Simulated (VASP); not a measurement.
# HfO2: O into a neighbouring O vacancy, part 3 of 5

How hard is this move in HfO2: O into a neighbouring O vacancy? Both ends are relaxed first, then a band of images between them. The start is a cell from a database of measured crystal structures.

VASP 6.6.1; PBEsol; plane waves and PAW (Hf, O).

So far. Step 2 (Relax the host): The run ended after 3 ionic steps, 0.091 eV below its first step, once forces and stress met EDIFFG = -0.02. Step 3 (Relax the host again, on a new basis): The start already met the threshold, so nothing moved.

## (4) Relax the start (continued)

Relaxation path (22 of 26):

| step | energy less that of the first step (eV) | largest force (eV/Å) |
| --- | --- | --- |
| 1 | 0.0000 | 4.6772 |
| 2 | -2.2160 | 2.0020 |
| 3 | -2.3239 | 1.4358 |
| 5 | -3.0373 | 1.2222 |
| 6 | -3.3097 | 0.8083 |
| 7 | -3.3135 | 0.7811 |
| 8 | -3.4526 | 0.6212 |
| 9 | -3.4583 | 0.6132 |
| 11 | -3.5353 | 0.4724 |
| 12 | -3.5965 | 0.3244 |
| 13 | -3.6242 | 0.4080 |
| 14 | -3.6712 | 0.3626 |
| 15 | -3.6755 | 0.3932 |
| 16 | -3.6995 | 0.2423 |
| 18 | -3.7095 | 0.1513 |
| 19 | -3.7109 | 0.1562 |
| 20 | -3.7162 | 0.1196 |
| 21 | -3.7166 | 0.2095 |
| 22 | -3.7199 | 0.1041 |
| 24 | -3.7237 | 0.0728 |
| 25 | -3.7239 | 0.0697 |
| 26 | -3.7254 | 0.0471 |

The atoms that moved most (Å):

| atom | dx | dy | dz | length |
| --- | --- | --- | --- | --- |
| O23 | 0.277 | 0.263 | -0.189 | 0.427 |
| O27 | -0.043 | 0.341 | -0.020 | 0.345 |
| O30 | 0.337 | -0.053 | -0.013 | 0.342 |
| O28 | -0.315 | 0.106 | -0.043 | 0.336 |
| O31 | 0.054 | -0.311 | -0.063 | 0.322 |
| O25 | 0.064 | 0.033 | 0.228 | 0.240 |
| O22 | -0.138 | -0.161 | 0.091 | 0.231 |
| O33 | -0.022 | -0.024 | -0.219 | 0.222 |

The relaxed structure:

```xyz
35
Lattice="0.0000 5.0184 5.0184 5.0184 0.0000 5.0184 7.5276 7.5276 0.0000" Properties=species:S:1:pos:R:3 pbc="T T T"
Hf    0.0188    0.0202    0.0307
Hf    2.4529    2.4504    0.0627
Hf    4.9453    4.9456    0.1062
Hf    2.4931   -0.0022    2.4935
Hf    5.0801    2.4368    2.4517
Hf    7.5009    5.0157    2.5252
Hf   -0.0005    2.4910    2.4947
Hf    2.4368    5.0797    2.4516
Hf    5.0158    7.5012    2.5265
Hf    2.4228    2.4228    5.1270
Hf    5.0712    5.0709    5.0795
Hf    7.5536    7.5534    5.0018
O     6.3759    6.3732    3.7706
O     8.7115    8.7122    3.7658
O     6.2975    3.7477    6.2317
O     8.7056    6.3469    6.2340
O    11.3327    8.6899    6.2963
O     3.7487    6.2983    6.2325
O     6.3477    8.7061    6.2341
O     8.6880   11.3314    6.2961
O     6.2902    6.2909    8.8047
O     8.6217    8.6256    8.8638
O    11.5733   11.5698    8.5598
O     1.2603    1.2589    1.2881
O     3.8117    3.8123    1.4882
O     6.1917    6.1935    1.2174
O     3.7189    1.5871    3.7596
O     5.9614    3.8369    3.6968
O     8.9576    6.1511    3.7285
O     1.5919    3.7199    3.7598
O     3.8357    5.9667    3.6987
O     6.1488    8.9537    3.7289
O     3.7389    3.7404    6.0251
O     6.2375    6.2381    6.2845
O     8.8183    8.8169    6.3660
```

This step gave:

```
electronic cycles              : 198
electrons                      : 184
free energy (TOTEN)            : -385.3814 eV
Fermi energy                   : 4.245 eV
gap on the k-mesh              : 4.217 eV
least direct gap on the k-mesh : 4.365 eV
```

The run ended after 26 ionic steps, 3.725 eV below its first step, once the forces on the free atoms met EDIFFG = -0.05.

## (5) Relax the end

The end state is relaxed in the same way, so that both ends share their errors.

This cell carries charge +2, set by NELECT and balanced by a uniform background.

Contents of INCAR:

```
SYSTEM = Hf12O23
PREC = Normal
ENCUT = 400
EDIFF = 1E-05
NELM = 120
ISMEAR = 0
SIGMA = 0.05
LREAL = Auto
ALGO = Fast
GGA = PS
NELECT = 184
NBANDS = 120
LASPH = .TRUE.
LORBIT = 11
LWAVE = .FALSE.
LCHARG = .FALSE.
KPAR = 6
IBRION = 2
NSW = 60
ISIF = 2
EDIFFG = -0.05
POTIM = 0.4
MAXMIX = 40
ISYM = 0
```

Contents of POSCAR:

```
Hf12O23
1.0
    0.0000000000      5.0184298534      5.0184298534
    5.0184298534      0.0000000000      5.0184298534
    7.5276447801      7.5276447801      0.0000000000
Hf O
12 23
Direct
   -0.0055255716     -0.0005094580      0.0013570341
   -0.0050877293      0.0023435843      0.3364294636
    0.0010291543      0.0023668971      0.6654720082
   -0.0014641199      0.4986162980      0.0010126109
   -0.0016689391      0.5043227151      0.3316991063
   -0.0109891997      0.5011605110      0.6699419019
    0.5018533570     -0.0058423531      0.0055338709
    0.5019905491     -0.0053410855      0.3335711165
    0.5013747529      0.0007454405      0.6648252607
    0.5010095826      0.4982868776      0.0000652445
    0.4991520160      0.4970603465      0.3330489181
    0.4955697785      0.5000746984      0.6666341773
    0.3718833916      0.3779017921      0.5852697685
    0.3726866693      0.3764025464      0.9170907234
    0.3724055040      0.8729743389      0.2524800072
    0.3700585012      0.8757326965      0.5850589548
    0.3792587623      0.8772265341      0.9127898623
    0.8734014670      0.3680786396      0.2514909900
    0.8763240596      0.3727327636      0.5848406611
    0.8781105700      0.3746797520      0.9152080490
    0.8780248181      0.8728087792      0.2532240681
    0.8757849713      0.8739260995      0.5824753083
    0.8750701429      0.8756231653      0.9165401246
    0.1288373352      0.1188721505      0.0829793290
    0.3812334952      0.3740164576      0.2475387607
    0.1224811063      0.1238037066      0.7521074424
    0.1187617871      0.6266977702      0.0898308777
    0.1236288262      0.6201750879      0.4178118754
    0.1261927409      0.6286943279      0.7479851444
    0.6177631996      0.1324029981      0.0809543244
    0.6307691578      0.1199007963      0.4157687293
    0.6254282217      0.1318586401      0.7468846172
    0.6195958609      0.6318899230      0.0841071307
    0.6237727148      0.6211833292      0.4174222345
    0.6187581894      0.6300618247      0.7515862197
```

Contents of KPOINTS:

```
Automatic mesh
0
Gamma
2 2 2
0 0 0
```

PAW data sets: Hf and O (PBE family, release 64).

Run with:

```console
$ mpirun -np 6 vasp_std
```

The program printed:

```text
[... set-up lines as in an earlier step ...]
 entering main loop
       N       E                     dE             d eps       ncg     rms          rms(c)
DAV:   1     0.854150857492E+03    0.85415E+03   -0.82137E+04  1920   0.116E+03
DAV:   2    -0.363687995345E+03   -0.12178E+04   -0.11711E+04  2400   0.284E+02
DAV:   3    -0.442070403701E+03   -0.78382E+02   -0.77787E+02  2304   0.770E+01
DAV:   4    -0.443327011688E+03   -0.12566E+01   -0.12524E+01  2344   0.101E+01
DAV:   5    -0.443352221618E+03   -0.25210E-01   -0.25177E-01  2272   0.125E+00BRMIX: very serious problems
 the old and the new charge density differ
 old charge density:   186.00000 new  184.00000
BRMIX: very serious problems
 the old and the new charge density differ
 old charge density:   186.00000 new  184.00000
BRMIX: very serious problems
 the old and the new charge density differ
 old charge density:   186.00000 new  184.00000
BRMIX: very serious problems
 the old and the new charge density differ
 old charge density:   186.00000 new  184.00000
BRMIX: very serious problems
 the old and the new charge density differ
 old charge density:   186.00000 new  184.00000
BRMIX: very serious problems
 the old and the new charge density differ
 old charge density:   186.00000 new  184.00000
    0.835E+01
RMM:   6    -0.381657386304E+03    0.61695E+02   -0.25065E+02  1920   0.373E+01    0.473E+01
RMM:   7    -0.382238022571E+03   -0.58064E+00   -0.50507E+01  2047   0.129E+01    0.150E+01
RMM:   8    -0.381382241784E+03    0.85578E+00   -0.64366E+00  1921   0.669E+00    0.410E+00
RMM:   9    -0.381391584984E+03   -0.93432E-02   -0.12103E+00  2052   0.237E+00    0.138E+00
RMM:  10    -0.381392733138E+03   -0.11482E-02   -0.41490E-01  1922   0.144E+00    0.777E-01
RMM:  11    -0.381386952668E+03    0.57805E-02   -0.60369E-02  1928   0.597E-01    0.533E-01
RMM:  12    -0.381386002100E+03    0.95057E-03   -0.37507E-02  1921   0.427E-01    0.176E-01
RMM:  13    -0.381385841429E+03    0.16067E-03   -0.47789E-03  1954   0.157E-01    0.618E-02
RMM:  14    -0.381385977139E+03   -0.13571E-03   -0.17151E-03  2096   0.746E-02    0.697E-02
RMM:  15    -0.381385974708E+03    0.24309E-05   -0.35309E-04  1917   0.390E-02    0.179E-02
RMM:  16    -0.381385973216E+03    0.14915E-05   -0.78983E-05  1776   0.175E-02
   1 F= -.38138597E+03 E0= -.38138597E+03  d E =-.381386E+03
 curvature:   0.00 expect dE= 0.000E+00 dE for cont linesearch  0.000E+00
 trial: gam= 0.00000 g(F)=  0.579E+01 g(S)=  0.000E+00 ort = 0.000E+00 (trialstep = 0.100E+01)
 search vector abs. value=  0.579E+01
 bond charge predicted
       N       E                     dE             d eps       ncg     rms          rms(c)
DAV:   1    -0.383403687150E+03   -0.20177E+01   -0.50082E+02  1920   0.705E+01    0.119E+01
RMM:   2    -0.387828731073E+03   -0.44250E+01   -0.29974E+01  1920   0.145E+01    0.134E+01
RMM:   3    -0.383741124077E+03    0.40876E+01   -0.79090E+00  1920   0.748E+00    0.561E+00
RMM:   4    -0.383623501951E+03    0.11762E+00   -0.68396E+00  1920   0.575E+00    0.192E+00
RMM:   5    -0.383763980050E+03   -0.14048E+00   -0.13971E+00  2115   0.242E+00    0.198E+00
RMM:   6    -0.383671517017E+03    0.92463E-01   -0.33918E-01  1920   0.135E+00    0.782E-01
RMM:   7    -0.383671211737E+03    0.30528E-03   -0.16761E-01  1936   0.888E-01    0.460E-01
RMM:   8    -0.383667647127E+03    0.35646E-02   -0.27170E-02  1920   0.441E-01    0.115E-01
RMM:   9    -0.383668220917E+03   -0.57379E-03   -0.70523E-03  2010   0.189E-01    0.128E-01
RMM:  10    -0.383668235330E+03   -0.14413E-04   -0.70378E-03  1935   0.180E-01    0.107E-01
RMM:  11    -0.383667943848E+03    0.29148E-03   -0.95052E-04  1920   0.766E-02    0.288E-02
RMM:  12    -0.383667948595E+03   -0.47468E-05   -0.26172E-04  1921   0.367E-02    0.934E-03
RMM:  13    -0.383667952583E+03   -0.39873E-05   -0.51145E-05  1517   0.148E-02
   2 F= -.38366795E+03 E0= -.38366795E+03  d E =-.228198E+01
[... from here on, the cycles between the ionic steps are left out ...]
   3 F= -.38383189E+03 E0= -.38383189E+03  d E =-.244592E+01
   4 F= -.38452733E+03 E0= -.38452733E+03  d E =-.695445E+00
   5 F= -.38465802E+03 E0= -.38465802E+03  d E =-.826133E+00
   6 F= -.38495444E+03 E0= -.38495444E+03  d E =-.296414E+00
   7 F= -.38495908E+03 E0= -.38495908E+03  d E =-.301060E+00
   8 F= -.38511327E+03 E0= -.38511327E+03  d E =-.154186E+00
   9 F= -.38511644E+03 E0= -.38511644E+03  d E =-.157356E+00
  10 F= -.38518777E+03 E0= -.38518777E+03  d E =-.713289E-01
  11 F= -.38519241E+03 E0= -.38519241E+03  d E =-.759762E-01
  12 F= -.38525222E+03 E0= -.38525222E+03  d E =-.598054E-01
  13 F= -.38527773E+03 E0= -.38527773E+03  d E =-.853157E-01
  14 F= -.38532349E+03 E0= -.38532349E+03  d E =-.457632E-01
  15 F= -.38533172E+03 E0= -.38533172E+03  d E =-.539908E-01
  16 F= -.38535466E+03 E0= -.38535466E+03  d E =-.229382E-01
  17 F= -.38535467E+03 E0= -.38535467E+03  d E =-.229503E-01
  18 F= -.38536449E+03 E0= -.38536449E+03  d E =-.981420E-02
  19 F= -.38536577E+03 E0= -.38536577E+03  d E =-.110988E-01
  20 F= -.38537187E+03 E0= -.38537187E+03  d E =-.610136E-02
  21 F= -.38537204E+03 E0= -.38537204E+03  d E =-.627133E-02
  22 F= -.38537812E+03 E0= -.38537812E+03  d E =-.607982E-02
  23 F= -.38537832E+03 E0= -.38537832E+03  d E =-.627593E-02
  24 F= -.38538195E+03 E0= -.38538195E+03  d E =-.363077E-02
  25 F= -.38538195E+03 E0= -.38538195E+03  d E =-.363598E-02
  26 F= -.38538337E+03 E0= -.38538337E+03  d E =-.141659E-02
  27 F= -.38538344E+03 E0= -.38538344E+03  d E =-.148692E-02
 curvature:  -1.20 expect dE=-0.123E-02 dE for cont linesearch -0.501E-05
 trial: gam= 0.34609 g(F)=  0.103E-02 g(S)=  0.000E+00 ort =-0.182E-03 (trialstep = 0.124E+01)
 search vector abs. value=  0.185E-02
 bond charge predicted
       N       E                     dE             d eps       ncg     rms          rms(c)
DAV:   1    -0.385383165688E+03    0.27962E-03   -0.46331E-01  1920   0.221E+00    0.187E-01
RMM:   2    -0.385383960095E+03   -0.79441E-03   -0.93864E-03  1920   0.291E-01    0.116E-01
RMM:   3    -0.385383943171E+03    0.16924E-04   -0.94960E-04  1997   0.839E-02    0.713E-02
RMM:   4    -0.385383931229E+03    0.11942E-04   -0.23483E-04  1959   0.347E-02    0.591E-02
RMM:   5    -0.385383947936E+03   -0.16708E-04   -0.13125E-04  1892   0.277E-02    0.679E-02
RMM:   6    -0.385383940740E+03    0.71963E-05   -0.37170E-05  1438   0.125E-02
  28 F= -.38538394E+03 E0= -.38538394E+03  d E =-.499995E-03
 trial-energy change:   -0.000500  1 .order   -0.000469   -0.001195    0.000258
 step:   1.0214(harm=  1.0214)  dis= 0.00220  next Energy=  -385.383932 (dE=-0.492E-03)
 reached required accuracy - stopping structural energy minimisation
```

The job ended after 24 min (6 MPI ranks of Intel Xeon Platinum 8488C (Sapphire Rapids), shared host; peak memory 2.6 GiB).

OUTCAR, selected parts (step 5):

```text
NELECT = 184

 ion  position               nearest neighbor table
   1  0.994  0.999  0.001-  23 2.15  27 2.16  26 2.17  20 2.17  24 2.18  30 2.18  21 2.19  17 2.23
                             7 3.49   5 3.52   8 3.52  10 3.52   4 3.54   3 3.54   6 3.54   4 3.56
   2  0.995  0.002  0.336-  31 2.11  18 2.12  22 2.14  21 2.15  15 2.19  24 2.20  28 2.21   9 3.50
                            11 3.52   3 3.52   8 3.54   4 3.55   5 3.55   5 3.55   6 3.55   8 3.56
   3  0.001  0.002  0.665-  16 2.14  19 2.15  26 2.16  29 2.17  32 2.18  23 2.18  22 2.19   6 3.52
                             2 3.52  12 3.54   9 3.54   1 3.54   8 3.54   9 3.56   5 3.56  12 3.56
   4  0.999  0.499  0.001-  20 2.16  14 2.17  18 2.18  23 2.18  33 2.20  29 2.20  24 2.20  27 2.21
                             7 3.52  10 3.54  11 3.54   5 3.54   1 3.54  12 3.54   2 3.55   6 3.55
   5  0.998  0.504  0.332-  27 2.10  21 2.14  28 2.15  34 2.17  19 2.20  18 2.21  25 2.22   8 3.50
                             1 3.52  11 3.54   4 3.54   2 3.55  10 3.55   2 3.55   6 3.56   3 3.56
   6  0.989  0.501  0.670-  20 2.13  19 2.14  35 2.15  22 2.16  26 2.19  28 2.19  29 2.21  13 2.22
                            10 3.49   9 3.50   3 3.52  12 3.52   1 3.54   4 3.55   2 3.55   5 3.56
   7  0.502  0.994  0.006-  33 2.10  30 2.13  15 2.15  24 2.16  23 2.16  17 2.20  14 2.22  32 2.25
                             1 3.49   8 3.49  11 3.51   4 3.52  10 3.55  10 3.55   2 3.56   4 3.58
   8  0.502  0.995  0.334-  15 2.16  34 2.16  21 2.18  16 2.19  31 2.19  30 2.20  25 2.20   7 3.49
                             5 3.50   1 3.52  12 3.53   2 3.54  11 3.54   3 3.54   9 3.55  11 3.55
   9  0.501  0.001  0.665-  35 2.15  17 2.16  31 2.17  22 2.17  16 2.18  13 2.19  32 2.19  26 2.20
                             2 3.50   6 3.50  11 3.53  12 3.53   3 3.54   8 3.55   3 3.56  12 3.56
  10  0.501  0.498  0.000-  30 2.12  25 2.15  35 2.16  14 2.17  20 2.19  33 2.19  17 2.20  27 2.22
                             6 3.49   1 3.52  11 3.53   4 3.54   7 3.55   5 3.55   7 3.55   4 3.56
  11  0.499  0.497  0.333-  25 2.14  33 2.16  18 2.17  34 2.17  28 2.18  15 2.18  31 2.19  13 2.19
                             7 3.51   2 3.52   9 3.53  10 3.53   5 3.54   4 3.54   8 3.54  12 3.55
  12  0.496  0.500  0.667-  13 2.13  32 2.13  29 2.14  34 2.17  16 2.18  14 2.18  35 2.21  19 2.21
                             6 3.52   8 3.53   9 3.53   3 3.54   4 3.54  11 3.55   3 3.56  10 3.56
  13  0.372  0.378  0.585-  12 2.13   9 2.19  11 2.19   6 2.22
[...]
34  0.624  0.621  0.417-   8 2.16  12 2.17   5 2.17  11 2.17
  35  0.619  0.630  0.752-   6 2.15   9 2.15  10 2.16  12 2.21

 E-fermi :   4.2410

 k-point     1 :       0.0000    0.0000    0.0000
  band No.  band energies     occupation
    ...
     88       3.4481      2.00000
     89       3.5095      2.00000
     90       3.5850      2.00000
     91       3.7140      2.00000
     92       3.9902      2.00000
     93       8.3620      0.00000
     94       8.3804      0.00000
     95       8.4355      0.00000
     96       8.5355      0.00000
     97       8.5751      0.00000
    ...

  Total      -29.3888746    -29.4066879    -29.6348632     -0.8690125     -0.7249296     -0.8451851
  in kB     -124.1848764   -124.2601479   -125.2243195     -3.6720770     -3.0632441     -3.5713925
  external PRESSURE =    -124.5564479 kB  Pullay stress =       0.0000000 kB

 POSITION                                       TOTAL-FORCE (eV/Angst)
 -----------------------------------------------------------------------------------
      7.50526      7.50247      0.00773         0.027540      0.025541     -0.004354
      7.48321      7.47045      9.96663        -0.019218     -0.030919      0.025305
     10.12377     10.12304      9.92003         0.007134     -0.005920     -0.019943
      2.51556      5.04797      7.50408        -0.012596      0.019649     -0.009690
      5.09641      7.45935      7.57340        -0.014853     -0.025812     -0.009532
      7.53161      5.03577      2.51303         0.022418      0.000970      0.004121
      5.04781      2.51479      7.50321         0.018033     -0.023898     -0.010289
      7.47102      5.08819      7.57620        -0.006077     -0.002997     -0.008970
      5.03498      7.52696      2.51451         0.006832      0.014664      0.006155
      2.58893      2.58391      4.90458        -0.018491      0.002033      0.018318
      5.08820      5.06377      4.93936         0.010464      0.032718     -0.004435
      7.50702      7.50777      4.97475         0.006533      0.022778     -0.017821
      6.27022      6.26788      3.71610        -0.002140     -0.010949      0.004566
      8.86624      8.86100      3.79527        -0.002260     -0.002213      0.016278
      6.58690      3.69121      6.32843        -0.010450      0.005956     -0.014400
      8.83327      5.93830      6.27270         0.001840     -0.003762     -0.006511
     11.11465      8.90671      6.30247        -0.005482      0.012631      0.005528
      3.68913      6.58079      6.33706         0.013591      0.000419      0.005513
      5.93601      8.82595      6.26806        -0.011318      0.000446     -0.004779
      8.91419     11.11595      6.30193         0.001548     -0.001548      0.011910
      6.31287      6.30308      8.76166         0.003076      0.025052      0.005553
      8.81060      8.80345      9.02315         0.008681      0.009371      0.013646
     11.25593     11.25672      8.67863        -0.005028     -0.009271     -0.016620
      1.15224      1.15341      1.23925        -0.009874     -0.009778      0.021012
[...]
-----------------------------------------------------------------------------------
    total drift:                                0.018203     -0.131598     -0.072838

  FREE ENERGIE OF THE ION-ELECTRON SYSTEM (eV)
  ---------------------------------------------------
  free  energy   TOTEN  =      -385.3839407400 eV

  energy  without entropy=     -385.3839407400  energy(sigma->0) =     -385.38394074

[... 6 parts as in an earlier step ...]

[... 8 further parts left out ...]
```

The steps of the relaxation (22 of 28):

| step | energy less that of the first step (eV) | largest force (eV/Å) |
| --- | --- | --- |
| 1 | 0.0000 | 5.1880 |
| 2 | -2.2820 | 2.0947 |
| 4 | -3.1414 | 0.9574 |
| 5 | -3.2721 | 1.3417 |
| 6 | -3.5685 | 0.8584 |
| 7 | -3.5731 | 0.8253 |
| 9 | -3.7305 | 0.5501 |
| 10 | -3.8018 | 0.4075 |
| 11 | -3.8064 | 0.4546 |
| 13 | -3.8918 | 0.4015 |
| 14 | -3.9375 | 0.3232 |
| 15 | -3.9457 | 0.3644 |
| 16 | -3.9687 | 0.2418 |
| 18 | -3.9785 | 0.1595 |
| 19 | -3.9798 | 0.1738 |
| 20 | -3.9859 | 0.1507 |
| 22 | -3.9921 | 0.0883 |
| 23 | -3.9923 | 0.1040 |
| 24 | -3.9960 | 0.1370 |
| 25 | -3.9960 | 0.1325 |
| 27 | -3.9975 | 0.0618 |
| 28 | -3.9980 | 0.0443 |

The atoms that moved most (Å):

| atom | dx | dy | dz | length |
| --- | --- | --- | --- | --- |
| O35 | -0.325 | -0.268 | 0.223 | 0.476 |
| O19 | -0.337 | 0.026 | 0.000 | 0.338 |
| O18 | -0.051 | 0.305 | 0.107 | 0.327 |
| O16 | 0.034 | -0.323 | 0.021 | 0.325 |
| O15 | 0.305 | -0.078 | 0.079 | 0.325 |
| O25 | -0.019 | -0.063 | -0.269 | 0.277 |
| O22 | 0.040 | 0.024 | 0.242 | 0.247 |
| O33 | 0.125 | 0.179 | -0.102 | 0.241 |

The relaxed structure:

```xyz
35
Lattice="0.0000 5.0184 5.0184 5.0184 0.0000 5.0184 7.5276 7.5276 0.0000" Properties=species:S:1:pos:R:3 pbc="T T T"
Hf   -0.0224   -0.0252    0.0077
Hf    2.4648    2.4520   -0.0702
Hf    5.1053    5.1046   -0.1168
Hf    2.5156    0.0295    2.4857
Hf    5.0964    2.4409    2.5550
Hf    7.5316    5.0358    2.5130
Hf    0.0294    2.5148    2.4848
Hf    2.4526    5.0882    2.5578
Hf    5.0350    7.5270    2.5145
Hf    2.5889    2.5839    4.9046
Hf    5.0882    5.0638    4.9394
Hf    7.5070    7.5078    4.9747
O     6.2702    6.2679    3.7161
O     8.8662    8.8610    3.7953
O     6.5869    3.6912    6.3284
O     8.8333    5.9383    6.2727
O    11.1147    8.9067    6.3025
O     3.6891    6.5808    6.3371
O     5.9360    8.8260    6.2681
O     8.9142   11.1160    6.3019
O     6.3129    6.3031    8.7617
O     8.8106    8.8034    9.0231
O    11.2559   11.2567    8.6786
O     1.1522    1.1534    1.2392
O     3.7215    3.7133    3.5209
O     6.3509    6.3453    1.2421
O     3.8450    1.1796    3.7976
O     6.2567    3.7741    3.7922
O     8.7409    6.3660    3.7317
O     1.1817    3.8382    3.7946
O     3.7835    6.2449    3.7996
O     6.3705    8.7420    3.7302
O     3.9288    3.9218    6.1783
O     6.2588    6.2522    6.2372
O     8.4949    8.4950    6.4904
```

This step gave:

```
electronic cycles              : 214
free energy (TOTEN)            : -385.3839 eV
Fermi energy                   : 4.241 eV
gap on the k-mesh              : 4.226 eV
least direct gap on the k-mesh : 4.372 eV
```

The run ended after 28 ionic steps, 3.998 eV below its first step, once the forces on the free atoms met EDIFFG = -0.05.

[end of part 3 of 5]

[Lines on the potential files, build, host, timing and source positions are cut from VASP's logs without a mark.]

[Logs are printed without paths, hosts, clocks, repeated set-up lines and the standing remarks that a program may print on its own settings, such as how far it seeks lower states.]

[Hosts, paths, dates, database ids (printed as entryN), source tags and the programs' standing remarks are cut or masked in the printed files.]

[Runs that stopped without an error message from VASP are left out.]
